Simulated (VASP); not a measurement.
## TiCo: molecular dynamics

How do the atoms of TiCo move at these temperatures? The start is a computed cell from the Materials Project.

Calculated with VASP 6.6.1; LDA, spin-polarised from a ferromagnetic start; plane waves and PAW (Co, Ti).

Report form: the programs' logs are mostly left out.

### 1. The structure

It takes space group Pm-3m (No. 221, cubic). The conventional cell has a = 2.986 Å, b = 2.986 Å, c = 2.986 Å, α = 90.00°, β = 90.00°, γ = 90.00°. Co has 8 Ti at 2.59 Å nearest. Ti has 8 Co at 2.59 Å nearest. Farther neighbours are not listed.

### 2. Relax the host

The later steps need the crystal at this functional's own lattice; a raised cutoff keeps the stress reliable while the cell changes.

File INCAR:

```
SYSTEM = TiCo
PREC = Accurate
ENCUT = 350
EDIFF = 1E-06
NELM = 120
ISMEAR = 1
SIGMA = 0.15
LREAL = .FALSE.
ALGO = Normal
GGA = CA
NBANDS = 15
ISPIN = 2
MAGMOM = 2 1
LASPH = .TRUE.
LMAXMIX = 4
LORBIT = 11
LWAVE = .FALSE.
LCHARG = .FALSE.
KPAR = 4
IBRION = 2
NSW = 40
ISIF = 3
EDIFFG = -0.02
POTIM = 0.4
```

File POSCAR:

```
TiCo
1.0
    2.9861109900      0.0000000000      0.0000000000
    0.0000000000      2.9861109900      0.0000000000
    0.0000000000      0.0000000000      2.9861109900
Co Ti
1 1
Direct
    0.5000000000      0.5000000000      0.5000000000
    0.0000000000      0.0000000000      0.0000000000
```

File KPOINTS:

```
Automatic mesh
0
Gamma
11 11 11
0 0 0
```

PAW data sets: Co and Ti (LDA family, release 64).

Launch:

```
$ mpirun -np 4 vasp_std
```

Wall time 29 s (4 MPI ranks of Intel Xeon Platinum 8375C at 2.90GHz (Ice Lake), shared host); peak memory 0.53 GiB.

The moments of the start collapse, so the state is non-magnetic; other starts or orders were not tried. After so large a change of volume the plane waves of the start cell no longer fit, so the final stress carries a basis-set error. The data set Ti keeps the semicore shell frozen, which is cheaper and a little less accurate. The run keeps the 48 symmetry operations of its start, so it cannot find a distortion of lower symmetry.

Step by step:

| step | energy less that of the first step (eV) | largest force (eV/Å) | pressure (GPa) | volume (Å³) |
| --- | --- | --- | --- | --- |
| 1 | 0.0000 | 0.0000 | -16.20 | 26.63 |
| 2 | -0.0447 | 0.0000 | 17.46 | 22.69 |
| 3 | -0.1278 | 0.0000 | -0.47 | 24.32 |
| 4 | -0.1277 | 0.0000 | 0.32 | 24.28 |
| 5 | -0.1277 | 0.0000 | -0.40 | 24.34 |
| 6 | -0.1278 | 0.0000 | 0.01 | 24.31 |

| conventional cell, symmetrised | before | after | change |
| --- | --- | --- | --- |
| a (Å) | 2.986 | 2.897 | -3.0 % |
| b (Å) | 2.986 | 2.897 | -3.0 % |
| c (Å) | 2.986 | 2.897 | -3.0 % |
| volume (Å³/atom) | 13.31 | 12.15 | -8.7 % |

The relaxed structure:

```xyz
2
Lattice="2.8968 0.0000 0.0000 0.0000 2.8968 0.0000 0.0000 0.0000 2.8968" Properties=species:S:1:pos:R:3 pbc="T T T"
Co    1.4484    1.4484    1.4484
Ti    0.0000    0.0000    0.0000
```

Numbers from this step:

```
electronic cycles                               : 61
electrons                                       : 13
free energy (TOTEN)                             : -17.56 eV
energy at zero smearing                         : -17.56 eV
Fermi energy                                    : 7.255 eV
labelled metallic, from the levels on this mesh : yes
```

The spin moment in the PAW sphere vanishes on all atoms.

The run ended after 6 ionic steps, 0.128 eV below its first step, once forces and stress met EDIFFG = -0.02.

### 3. Relax the host again, on a new basis

The volume changed by more than 5 %, so the plane waves of the start no longer fit; a second relaxation removes that error.

Changes to INCAR since step 2:

```diff
@@ -20,3 +20,3 @@
 IBRION = 2
-NSW = 40
+NSW = 30
 ISIF = 3
```

File POSCAR:

```
TiCo
1.0
    2.8967895453      0.0000000000      0.0000000000
    0.0000000000      2.8967895453      0.0000000000
    0.0000000000      0.0000000000      2.8967895453
Co Ti
1 1
Direct
    0.5000000000      0.5000000000      0.5000000000
    0.0000000000      0.0000000000      0.0000000000
```

KPOINTS is that of step 2.

Launch:

```
$ mpirun -np 4 vasp_std
```

It took 16 s on 4 MPI ranks; peak memory 0.48 GiB.

Little changed from the start: no atom moved by 0.005 Å and no cell edge by 0.1 %.

Numbers from this step:

```
electronic cycles                                 : 22
Fermi energy                                      : 7.256 eV
moment of the cell, from the last line of the log : 0 μB
```

The start already met the threshold, so nothing moved.

### 4. Molecular dynamics

System of this step: TiCo. It takes space group Pm-3m (No. 221, cubic). Conventional cell: a = 2.897 Å, b = 2.897 Å, c = 2.897 Å, α = 90.00°, β = 90.00°, γ = 90.00°. Co has 8 Ti at 2.51 Å nearest. Nearest to Ti lie 8 Co at 2.51 Å. Farther neighbours are not listed.

Few k-points, a looser threshold and, at fixed cell, a modest cutoff make many steps affordable, at some cost in the accuracy of forces and more in that of pressure. The electronic smearing is set to the highest ionic temperature of the stage, and to no less than 300 K.

File INCAR:

```
SYSTEM = TiCo
PREC = Normal
ENCUT = 230
EDIFF = 1E-04
NELM = 120
ISMEAR = -1
SIGMA = 0.0259
LREAL = Auto
ALGO = Fast
GGA = CA
NBANDS = 156
ISPIN = 2
MAGMOM = 2 2 2 2 2 2 2 2 2 2 2 2 2 2 2 2 1 1 1 1 1 1 1 1 1 1 1 1 1 1 1 1
LASPH = .TRUE.
LMAXMIX = 4
LWAVE = .FALSE.
LCHARG = .FALSE.
KPAR = 4
IBRION = 0
NSW = 150
POTIM = 2
TEBEG = 300
TEEND = 300
ISYM = 0
ISIF = 2
NELMIN = 4
MAXMIX = 40
NBLOCK = 1
RANDOM_SEED = 171310 0 0
NWRITE = 1
MDALGO = 5
CSVR_PERIOD = 20
```

File POSCAR:

```
TiCo
1.0
    0.0000000000      5.7935790906      5.7935790906
    5.7935790906      0.0000000000      5.7935790906
    5.7935790906      5.7935790906      0.0000000000
Co Ti
16 16
Direct
    0.1250000000      0.1250000000      0.1250000000
    0.6250000000      0.1250000000      0.1250000000
    0.1250000000      0.6250000000      0.1250000000
    0.1250000000      0.1250000000      0.6250000000
    0.3750000000      0.3750000000      0.3750000000
    0.6250000000      0.6250000000      0.1250000000
    0.6250000000      0.1250000000      0.6250000000
    0.8750000000      0.3750000000      0.3750000000
    0.1250000000      0.6250000000      0.6250000000
    0.3750000000      0.8750000000      0.3750000000
    0.3750000000      0.3750000000      0.8750000000
    0.6250000000      0.6250000000      0.6250000000
    0.8750000000      0.8750000000      0.3750000000
    0.8750000000      0.3750000000      0.8750000000
    0.3750000000      0.8750000000      0.8750000000
    0.8750000000      0.8750000000      0.8750000000
    0.0000000000      0.0000000000      0.0000000000
    0.5000000000      0.0000000000      0.0000000000
    0.0000000000      0.5000000000      0.0000000000
    0.0000000000      0.0000000000      0.5000000000
    0.2500000000      0.2500000000      0.2500000000
    0.5000000000      0.5000000000      0.0000000000
    0.5000000000      0.0000000000      0.5000000000
    0.7500000000      0.2500000000      0.2500000000
    0.0000000000      0.5000000000      0.5000000000
    0.2500000000      0.7500000000      0.2500000000
    0.2500000000      0.2500000000      0.7500000000
    0.5000000000      0.5000000000      0.5000000000
    0.7500000000      0.7500000000      0.2500000000
    0.7500000000      0.2500000000      0.7500000000
    0.2500000000      0.7500000000      0.7500000000
    0.7500000000      0.7500000000      0.7500000000
```

File KPOINTS:

```
Automatic mesh
0
Gamma
2 2 2
0 0 0
```

Launch:

```
$ mpirun -np 4 vasp_std
```

Elapsed: 1.7 h, on 4 MPI ranks; peak memory 2.5 GiB.

The magnetic state follows from one typed start and may not be the lowest.

The trajectory, sampled:

| time (fs) | T (K) | potential (meV/atom) |
| --- | --- | --- |
| 2.0 | 314 | 0.0 |
| 22.0 | 270 | 13.7 |
| 42.0 | 162 | 31.5 |
| 62.0 | 211 | 31.9 |
| 82.0 | 235 | 30.0 |
| 102.0 | 336 | 28.2 |
| 122.0 | 347 | 28.6 |
| 142.0 | 343 | 29.0 |
| 160.0 | 317 | 28.0 |
| 180.0 | 301 | 30.9 |
| 200.0 | 257 | 35.9 |
| 220.0 | 301 | 31.4 |
| 240.0 | 284 | 29.8 |
| 260.0 | 337 | 33.3 |
| 280.0 | 284 | 27.0 |
| 300.0 | 342 | 23.2 |

Mean square displacement at the end: Co 0.022 Å², Ti 0.0082 Å².

Positions (Å) and forces (eV/Å) at 300.0 fs:

```xyz
32
Lattice="0.000 5.794 5.794 5.794 0.000 5.794 5.794 5.794 0.000" Properties=species:S:1:pos:R:3:forces:R:3 pbc="T T T"
Co    1.381    1.446    1.365    0.375   -0.072    0.517
Co    1.390    4.351    4.315    0.028    0.341    0.243
Co    4.402    1.363    4.350   -0.308    0.132    0.112
Co    4.268    4.221    1.240    0.111    0.768    0.724
Co    4.417    4.215    4.350   -0.126    0.582   -0.130
Co    4.254    4.443    7.406    0.171   -0.127   -0.297
Co    4.452    7.065    4.348   -0.187    0.382   -0.012
Co    4.317    7.417    7.273    0.168   -0.695   -0.163
Co    7.308    4.413    4.267   -0.021   -0.045    0.367
Co    7.295    4.280    7.157    0.165    0.082    0.123
Co    7.176    7.234    4.338    0.350    0.072    0.138
Co    7.250    7.344    7.226    0.088   -0.479    0.089
Co    7.105    7.253   10.217    0.210   -0.002   -0.230
Co    7.307   10.029    7.217   -0.059    0.554    0.157
Co   10.229    7.349    7.259   -0.356   -0.338    0.319
Co   10.062   10.117   10.175    0.268    0.180   -0.258
Ti    5.763    5.841    0.119   -0.006   -0.847   -0.631
Ti    0.080    2.913    2.877   -0.574    0.115    0.409
Ti    2.970    5.862    8.682   -0.917   -0.111    0.087
Ti    8.651    8.640   11.535   -0.030    0.292   -0.348
Ti    2.916    2.935    2.891   -0.089   -0.144   -0.047
Ti    2.988    2.917    5.730   -1.035    0.208    0.286
Ti    2.888    5.748    2.907    0.090    0.242   -0.194
Ti    2.882    5.846    5.731   -0.025   -0.665    0.268
Ti    5.815    2.901    2.919    0.027    0.123   -0.170
Ti    5.687    2.950    5.851    1.194   -0.059   -0.488
Ti    5.817    5.764    2.992    0.036   -0.106   -0.642
Ti    5.750    5.740    5.941    0.294    0.428   -0.729
Ti    5.796    5.817    8.698    0.357   -0.172    0.426
Ti    5.818    8.698    5.784   -0.086   -0.131   -0.238
Ti    8.665    5.855    5.834   -0.014   -0.357   -0.222
Ti    8.728    8.666    8.654   -0.116   -0.161    0.533
```

This step gave:

* electronic cycles: 623
* electrons: 208
* mean temperature over the second half: 299.0 K
* mean potential energy over the second half: -8.735 eV/atom

Second half of the stage. Pair distribution g(r) against r; read off at these points:

| r (Å) | Co-Co | Co-Ti | Ti-Ti |
| --- | --- | --- | --- |
| 0.04 | 0 | 0 | 0 |
| 0.21 | 0 | 0 | 0 |
| 0.39 | 0 | 0 | 0 |
| 0.56 | 0 | 0 | 0 |
| 0.64 | 0 | 0 | 0 |
| 0.81 | 0 | 0 | 0 |
| 0.99 | 0 | 0 | 0 |
| 1.16 | 0 | 0 | 0 |
| 1.33 | 0 | 0 | 0 |
| 1.50 | 0 | 0 | 0 |
| 1.67 | 0 | 0 | 0 |
| 1.84 | 0 | 0 | 0 |
| 1.93 | 0 | 0 | 0 |
| 2.10 | 0 | 0 | 0 |
| 2.27 | 0 | 0.698 | 0 |
| 2.44 | 0 | 7.83 | 0 |
| 2.61 | 0.652 | 5.77 | 0 |
| 2.79 | 3.22 | 0.191 | 3.42 |
| 2.87 | 3.88 | 0 | 5.70 |
| 2.96 | 3.57 | 0 | 4.64 |
| 3.04 | 1.59 | 0 | 1.58 |
| 3.21 | 0.338 | 0 | 0 |
| 3.39 | 0.045 | 0 | 0 |
| 3.56 | 0 | 0 | 0 |
| 3.73 | 0.256 | 0 | 0 |
| 3.90 | 1.57 | 0 | 0.473 |
| 4.07 | 3.73 | 0 | 5.67 |
| 4.16 | 3.54 | 0 | 4.89 |
| 4.33 | 0.891 | 0 | 0.186 |
| 4.50 | 0.106 | 0.306 | 0 |
| 4.67 | 0.092 | 3.84 | 0 |
| 4.84 | 0.731 | 6.36 | 0.532 |
| 5.01 | 1.61 | 1.35 | 2.4 |
| 5.19 | 0.897 | 0.084 | 0.491 |
| 5.36 | 0.111 | 0 | 0.008 |
| 5.44 | 0.105 | 0 | 0.008 |
| 5.61 | 0.28 | 0 | 0.214 |
| 5.79 | 0.896 | 0 | 1.51 |
| 5.96 | 0.425 | 0.019 | 0.278 |

Beyond half the shortest lattice vector, 4.1 Å, g(r) counts periodic images.

From every step, with the plain mean of all displacements taken off; figures from the saved frames alone differ a little. Table of mean square displacement by time:

| time (fs) | Co (Å²) | Ti (Å²) |
| --- | --- | --- |
| 10 | 0.0014 | 0.0014 |
| 20 | 0.0056 | 0.0047 |
| 30 | 0.0126 | 0.0081 |
| 40 | 0.0201 | 0.0094 |
| 50 | 0.0282 | 0.0085 |
| 60 | 0.0341 | 0.0075 |
| 70 | 0.0368 | 0.0073 |
| 80 | 0.0362 | 0.0078 |
| 90 | 0.0338 | 0.0083 |
| 100 | 0.0313 | 0.0081 |
| 110 | 0.0298 | 0.0073 |
| 120 | 0.0294 | 0.0064 |
| 130 | 0.0295 | 0.0064 |
| 140 | 0.0296 | 0.0073 |
| 150 | 0.0299 | 0.0089 |
| 160 | 0.031 | 0.011 |
| 170 | 0.0327 | 0.0128 |
| 180 | 0.035 | 0.0144 |
| 190 | 0.0373 | 0.0152 |
| 200 | 0.0388 | 0.0149 |
| 210 | 0.0391 | 0.0136 |
| 220 | 0.0381 | 0.0125 |
| 230 | 0.036 | 0.0122 |
| 240 | 0.0331 | 0.0126 |
| 250 | 0.0298 | 0.013 |
| 260 | 0.0266 | 0.0125 |
| 270 | 0.0243 | 0.0111 |
| 280 | 0.023 | 0.0095 |
| 290 | 0.0222 | 0.0084 |

### 5. What came out

| Property | Result |
| --- | --- |
| stage 1 (csvr, 300 to 300 K) | mean temperature over the second half 299 K |

In words: Over the second half of the last stage the temperature averages 299 K, against a target of 300 K at its end. The stage lasts 298 fs, and over its second half the mean square displacements average 0.032 Å² for Co and 0.012 Å² for Ti. In the last stage all atoms vibrate about fixed places. The run is short and the cell small, so averages carry sampling noise and a crystal can overheat past its melting point. Pair distances beyond half the cell's width count periodic images.

[Lines on the potential files, build, host, timing and source positions are cut from VASP's logs without a mark.]

[Logs are printed without paths, hosts, clocks, repeated set-up lines and the standing remarks that a program may print on its own settings, such as how far it seeks lower states.]

[Hosts, paths, dates, database ids (printed as entryN), source tags and the programs' standing remarks are cut or masked in the printed files.]

[Runs that stopped without an error message from VASP are left out.]
